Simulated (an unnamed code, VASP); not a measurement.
# Cross-check of Ge (Germanium) between VASP and the unnamed code, part 2 of 2

One calculation is typed for both programs; each brings its own data sets. How far apart do they land? The structure shown comes from an earlier run, which isn't shown and may have moved the atoms alone.

VASP 6.6.1 and the unnamed code.

So far: The starting structure; the unnamed code: elastic constants, PBEsol.

## (3) VASP: elastic constants, PBEsol

Level of this step: PBEsol; plane waves and PAW (Ge_d) (VASP).

The same cell, functional, mesh and smearing now go to VASP, with its own data sets.

Lines of VASP's logs that name or quote its potential files are left out.

The input, INCAR:

```
SYSTEM = Ge
PREC = Accurate
ENCUT = 500
EDIFF = 1E-08
NELM = 120
ISMEAR = -1
SIGMA = 0.15
LREAL = .FALSE.
ALGO = Normal
GGA = PS
NBANDS = 20
LORBIT = 11
LWAVE = .FALSE.
LCHARG = .FALSE.
ISIF = 3
IBRION = 6
NFREE = 2
POTIM = 0.015
NSW = 1
LASPH = .TRUE.
GGA_COMPAT = .FALSE.
KPAR = 2
```

The input, POSCAR:

```
Ge
1.0
    0.0000000000      2.8289100000      2.8289100000
    2.8289100000      0.0000000000      2.8289100000
    2.8289100000      2.8289100000      0.0000000000
Ge
2
Direct
    0.0000000000      0.0000000000      0.0000000000
    0.2500000000      0.2500000000      0.2500000000
```

The input, KPOINTS:

```
Automatic mesh
0
Gamma
16 16 16
0 0 0
```

PAW data sets: Ge_d (PBE family, release 64).

On the command line:

```sh
> mpirun -np 2 vasp_std
```

Numbers of over 12 decimals in the logs are rounded to 6 here.

What it wrote:

```text
[banner, memory and clock lines left out]
running    2 mpi-ranks, on    1 nodes
 distrk:  each k-point on    1 cores,    2 groups
 distr:  one band on    1 cores,    1 groups

 POSCAR found type information on POSCAR Ge
 POSCAR found :  1 types and       2 ions
|                                                                             |
|               ----> ADVICE to this user running VASP <----                  |
|                                                                             |
|     You enforced a specific xc type in the INCAR file but a different       |
|     [... a line on the potential file left out ...]
|     I HOPE YOU KNOW WHAT YOU ARE DOING!                                     |
|                                                                             |

 LDA part: xc-table for (Slater+PW92), standard interpolation
 POSCAR, INCAR and KPOINTS ok, starting setup
 FFT: planning ... GRIDC
 FFT: planning ... GRID_SOFT
 FFT: planning ... GRID
 WAVECAR not read
 entering main loop
       N       E                     dE             d eps       ncg     rms          rms(c)
DAV:   1     0.178939250528E+03    0.17894E+03   -0.14521E+04  6216   0.373E+03
DAV:   2     0.153819301811E+02   -0.16356E+03   -0.15948E+03  5808   0.593E+02
DAV:   3    -0.920834525090E+01   -0.24590E+02   -0.24387E+02  6524   0.143E+02
DAV:   4    -0.100137602688E+02   -0.80542E+00   -0.80470E+00  6504   0.304E+01
DAV:   5    -0.100273524679E+02   -0.13592E-01   -0.13592E-01  6540   0.431E+00    0.325E+00
DAV:   6    -0.992428118156E+01    0.10307E+00   -0.36133E-02  7576   0.236E+00    0.185E+00
DAV:   7    -0.987510672319E+01    0.49174E-01   -0.61000E-02  6172   0.255E+00    0.156E-01
DAV:   8    -0.987610942504E+01   -0.10027E-02   -0.70380E-03  6568   0.124E+00    0.470E-02
DAV:   9    -0.987618465734E+01   -0.75232E-04   -0.29094E-04  7140   0.283E-01    0.114E-02
DAV:  10    -0.987619938877E+01   -0.14731E-04   -0.23332E-05  6472   0.456E-02    0.519E-03
DAV:  11    -0.987620044067E+01   -0.10519E-05   -0.56037E-06  7880   0.382E-02    0.176E-03
DAV:  12    -0.987620006332E+01    0.37735E-06   -0.11582E-06  7668   0.205E-02    0.297E-04
DAV:  13    -0.987620002227E+01    0.41050E-07   -0.28640E-08  6332   0.181E-03    0.920E-05
DAV:  15    -0.987620001175E+01   -0.23538E-08   -0.43388E-10  3448   0.257E-04
   1 F= -.98762000E+01 E0= -.98725641E+01  d E =-.727189E-02
[... from here on, the cycles between the ionic steps are left out ...]
   2 F= -.98749002E+01 E0= -.98710119E+01  d E =-.777652E-02
   7 F= -.98700062E+01 E0= -.98664603E+01  d E =-.709179E-02
   8 F= -.98735629E+01 E0= -.98698930E+01  d E =-.733987E-02
   9 F= -.98735617E+01 E0= -.98698918E+01  d E =-.733988E-02
  10 F= -.98735628E+01 E0= -.98698929E+01  d E =-.733985E-02
  11 F= -.98735616E+01 E0= -.98698917E+01  d E =-.733988E-02
  12 F= -.98735628E+01 E0= -.98698929E+01  d E =-.733984E-02
  13 F= -.98735616E+01 E0= -.98698917E+01  d E =-.733989E-02
  14 F= -.98749705E+01 E0= -.98713111E+01  d E =-.731873E-02
 Finite differences progress:
  Degree of freedom:   7/  7
  Displacement:        1/  2
  Total:              13/ 14
 bond charge predicted
       N       E                     dE             d eps       ncg     rms          rms(c)
DAV:   1    -0.987246594543E+01    0.25045E-02   -0.23017E+00 28620   0.118E+01    0.108E-01
DAV:   2    -0.987498953848E+01   -0.25236E-02   -0.26710E-02 27496   0.163E+00    0.639E-02
DAV:   3    -0.987497175981E+01    0.17779E-04   -0.65340E-04 36116   0.286E-01    0.132E-02
DAV:   4    -0.987497093337E+01    0.82644E-06   -0.30108E-05 29904   0.591E-02    0.421E-03
DAV:   5    -0.987497048066E+01    0.45270E-06   -0.25316E-06 33704   0.216E-02    0.994E-04
DAV:   6    -0.987497049217E+01   -0.11502E-07   -0.25364E-07 27952   0.621E-03    0.311E-04
DAV:   7    -0.987497050099E+01   -0.88221E-08   -0.23696E-08 23588   0.167E-03
  15 F= -.98749705E+01 E0= -.98713111E+01  d E =-.731875E-02
 Finite differences progress:
  Degree of freedom:   7/  7
  Displacement:        2/  2
  Total:              14/ 14
```

OUTCAR, selected parts (step 3):

```text
ion  position               nearest neighbor table
   1  0.000  0.000  0.000-   2 2.45   2 2.45   2 2.45   2 2.45
   2  0.250  0.250  0.250-   1 2.45   1 2.45   1 2.45   1 2.45

  LATTYP: Found a face centered cubic cell.
 ALAT       =     5.6578200000

 Subroutine GETGRP returns: Found 48 space group operations
 (whereof 24 operations were pure point group operations)

The static configuration has the point symmetry T_d .
 The point group associated with its full space group is O_h .

 Found    145 irreducible k-points:

   k-points           NKPTS =    145   k-points in BZ     NKDIM =    145   number of bands    NBANDS=     20

   dimension x,y,z NGX =    30 NGY =   30 NGZ =   30
   dimension x,y,z NGXF=    60 NGYF=   60 NGZF=   60

   ENCUT  =  500.0 eV  36.75 Ry    6.06 a.u.   7.29  7.29  7.29*2*pi/ulx,y,z

   NELECT =      28.0000    total number of electrons

 k-points in reciprocal lattice and weights: Automatic mesh
   0.00000000  0.00000000  0.00000000       0.000
   0.06250000  0.00000000  0.00000000       0.002
   0.12500000  0.00000000  0.00000000       0.002
   0.18750000  0.00000000  0.00000000       0.002
   0.25000000  0.00000000  0.00000000       0.002
   0.31250000  0.00000000  0.00000000       0.002
   0.37500000  0.00000000  0.00000000       0.002
   0.43750000  0.00000000  0.00000000       0.002
   0.50000000  0.00000000  0.00000000       0.001
[...]
-0.31250000  0.50000000  0.18750000       0.003
  -0.25000000  0.50000000  0.25000000       0.001

 average (electrostatic) potential at core
       1 -74.1671       2 -74.1671

 E-fermi :   4.9453

 k-point     1 :       0.0000    0.0000    0.0000
  band No.  band energies     occupation
    ...
     11      -7.9378      2.00000
     12       4.7885      1.47989
     13       4.8520      1.30145
     14       4.8593      1.27931
     15       4.9288      1.05507
     16       7.3385      0.00000
     17       7.3914      0.00000
     18       7.4457      0.00000
     19      11.0785      0.00000
     20      14.3411      0.00000

 k-point     2 :       0.0625    0.0000    0.0000
  band No.  band energies     occupation
    ...
     10     -19.6385      2.00000
     11      -7.8901      2.00000
     12       3.7394      1.99936
     13       4.6938      1.68508
     14       4.7840      1.49126
     15       5.6737      0.01545
     16       7.4951      0.00000
     17       7.5736      0.00000
     18       7.5794      0.00000
     19      11.3505      0.00000
    ...

 k-point     3 :       0.1250    0.0000    0.0000
  band No.  band energies     occupation
    ...
     10     -19.6320      2.00000
     11      -7.7478      2.00000
     12       2.5147      2.00000
     13       4.4637      1.92251
     14       4.5471      1.86862
     15       5.8473      0.00488
     16       7.8141      0.00000
     17       7.8860      0.00000
     18       8.3120      0.00000
     19      12.0333      0.00000
    ...

  Total        0.1560956      0.1580013      0.1580013      0.0000000     -0.1314273      0.0000000
  in kB        5.5234950      5.5909275      5.5909275      0.0000000     -4.6505977      0.0000000
  external PRESSURE =       5.5684500 kB  Pullay stress =       0.0000000 kB

  energy-cutoff  :      500.00
  volume of cell :       45.28
      direct lattice vectors                 reciprocal lattice vectors
     0.000000000  2.828910000  2.828910000    -0.176746521  0.176746521  0.176746521
     2.828910000  0.000000000  2.828910000     0.176746521 -0.176746521  0.176746521
     2.828910000  2.828910000  0.000000000     0.176746521  0.176746521 -0.176746521

 POSITION                                       TOTAL-FORCE (eV/Angst)
 -----------------------------------------------------------------------------------
     -0.01500      0.00000      0.00000         0.163850      0.000000      0.000000
      1.41446      1.41446      1.41446        -0.163850     -0.000000     -0.000000
 -----------------------------------------------------------------------------------
    total drift:                                0.001902      0.000002      0.000002

  FREE ENERGIE OF THE ION-ELECTRON SYSTEM (eV)
  ---------------------------------------------------
  free  energy   TOTEN  =        -9.8749705010 eV

  energy  without entropy=       -9.8676517491  energy(sigma->0) =       -9.87131113

  SYMMETRIZED ELASTIC MODULI (kBar)
 Direction    XX          YY          ZZ          XY          YZ          ZX
 --------------------------------------------------------------------------------
 XX        1173.6411    471.4432    471.4432      0.0000      0.0000     -0.0000
 YY         471.4432   1173.6411    471.4432      0.0000      0.0000      0.0000
 ZZ         471.4432    471.4432   1173.6411     -0.0000      0.0000      0.0000
 XY           0.0000      0.0000     -0.0000    833.5231      0.0000      0.0000
 YZ           0.0000      0.0000      0.0000      0.0000    833.5231      0.0000
 ZX          -0.0000      0.0000      0.0000      0.0000      0.0000    833.5231
 --------------------------------------------------------------------------------

 Eigenvectors and eigenvalues of the dynamical matrix
 ----------------------------------------------------

   1 f  =    8.574675 THz    53.876269 2PiTHz  286.020357 cm-1    35.461989 meV
             X         Y         Z           dx          dy          dz
      0.000000  0.000000  0.000000     0.000000   -0.707107    0.000000
      1.414455  1.414455  1.414455     0.000000    0.707107    0.000000

   2 f  =    8.574675 THz    53.876269 2PiTHz  286.020357 cm-1    35.461989 meV
             X         Y         Z           dx          dy          dz
      0.000000  0.000000  0.000000    -0.707107    0.000000    0.000000
      1.414455  1.414455  1.414455     0.707107    0.000000    0.000000

   3 f  =    8.574675 THz    53.876269 2PiTHz  286.020357 cm-1    35.461989 meV
             X         Y         Z           dx          dy          dz
      0.000000  0.000000  0.000000     0.000000    0.000000   -0.707107
      1.414455  1.414455  1.414455     0.000000    0.000000    0.707107

   4 f  =    0.000000 THz     0.000000 2PiTHz    0.000000 cm-1     0.000000 meV
             X         Y         Z           dx          dy          dz
      0.000000  0.000000  0.000000     0.707107    0.000000    0.000000
      1.414455  1.414455  1.414455     0.707107    0.000000    0.000000

   5 f  =    0.000000 THz     0.000000 2PiTHz    0.000000 cm-1     0.000000 meV
             X         Y         Z           dx          dy          dz
      0.000000  0.000000  0.000000     0.000000    0.707107    0.000000
      1.414455  1.414455  1.414455     0.000000    0.707107    0.000000

   6 f  =    0.000000 THz     0.000000 2PiTHz    0.000000 cm-1     0.000000 meV
             X         Y         Z           dx          dy          dz
      0.000000  0.000000  0.000000     0.000000    0.000000    0.707107
      1.414455  1.414455  1.414455     0.000000    0.000000    0.707107

 ELASTIC MODULI CONTR FROM IONIC RELAXATION (kBar)
 Direction    XX          YY          ZZ          XY          YZ          ZX
 --------------------------------------------------------------------------------
 XX          -0.0000      0.0000      0.0000      0.0000     -0.0000     -0.0000
 YY           0.0000     -0.0000      0.0000      0.0000      0.0000      0.0000
 ZZ           0.0000      0.0000     -0.0000     -0.0000      0.0000     -0.0000
 XY           0.0000      0.0000     -0.0000   -248.8311      0.0000      0.0000
 YZ          -0.0000      0.0000      0.0000      0.0000   -248.8311      0.0000
 ZX          -0.0000      0.0000     -0.0000      0.0000      0.0000   -248.8311
 --------------------------------------------------------------------------------

 TOTAL ELASTIC MODULI (kBar)
 Direction    XX          YY          ZZ          XY          YZ          ZX
 --------------------------------------------------------------------------------
 XX        1173.6411    471.4432    471.4432      0.0000     -0.0000     -0.0000
 YY         471.4432   1173.6411    471.4432      0.0000      0.0000      0.0000
 ZZ         471.4432    471.4432   1173.6411     -0.0000      0.0000     -0.0000
 XY           0.0000      0.0000     -0.0000    584.6919      0.0000      0.0000
 YZ          -0.0000      0.0000      0.0000      0.0000    584.6919      0.0000
 ZX          -0.0000      0.0000     -0.0000      0.0000      0.0000    584.6919
 --------------------------------------------------------------------------------

 total charge
# of ion       s       p       d       tot
------------------------------------------
    1        1.130   1.257  10.024  12.411
    2        1.130   1.257  10.024  12.411
--------------------------------------------------
tot          2.260   2.514  20.049  24.823

[... 3 further parts left out ...]
```

Levels, forces or a CONTCAR printed for this step are those of its last displaced cell, not of the structure at rest.

## (4) Comparison

Known differences besides the potentials themselves: the cutoff is 420 eV in the unnamed code and 500 eV in VASP; the unnamed code makes its cores anew for this functional, VASP keeps those of its PBE data sets; VASP takes each elastic constant from one size of strain, the unnamed code from those that its log lists. Total energies have different zeros and are not compared.

Compared:

```csv
quantity,unnamed code,VASP,difference
C11 (GPa),115.9,117.4,-1.28 %
C22 (GPa),115.9,117.4,-1.28 %
C33 (GPa),115.9,117.4,-1.28 %
C12 (GPa),47.0,47.1,-0.24 %
C13 (GPa),47.0,47.1,-0.24 %
C23 (GPa),47.0,47.1,-0.24 %
C44 (GPa),57.3,58.5,-2.03 %
C55 (GPa),57.3,58.5,-2.03 %
C66 (GPa),57.3,58.5,-2.03 %
```

Our record labels this cell a metal in the unnamed code alone; each run is judged by its own test, so with a small gap or wide smearing the label says little about the levels.

## (5) What came out

```json
{
 "difference in C44 (elastic constants, PBEsol)": "-2.0 %"
}
```

In words: The difference in C44 is -2.0 % (elastic constants, PBEsol), within the 5 % picked in this series as the mark of a large difference. How closely two codes agree says nothing of how well the functional describes the real material.

[Lines on the potential files, build, host, timing and source positions are cut from VASP's logs without a mark.]

[Logs are printed without paths, hosts, clocks, repeated set-up lines and the standing remarks that a program may print on its own settings, such as how far it seeks lower states.]

[Hosts, paths, dates, database ids (printed as entryN), source tags and the programs' standing remarks are cut or masked in the printed files.]

[VASP runs that did not converge can be left out without a line of their own.]
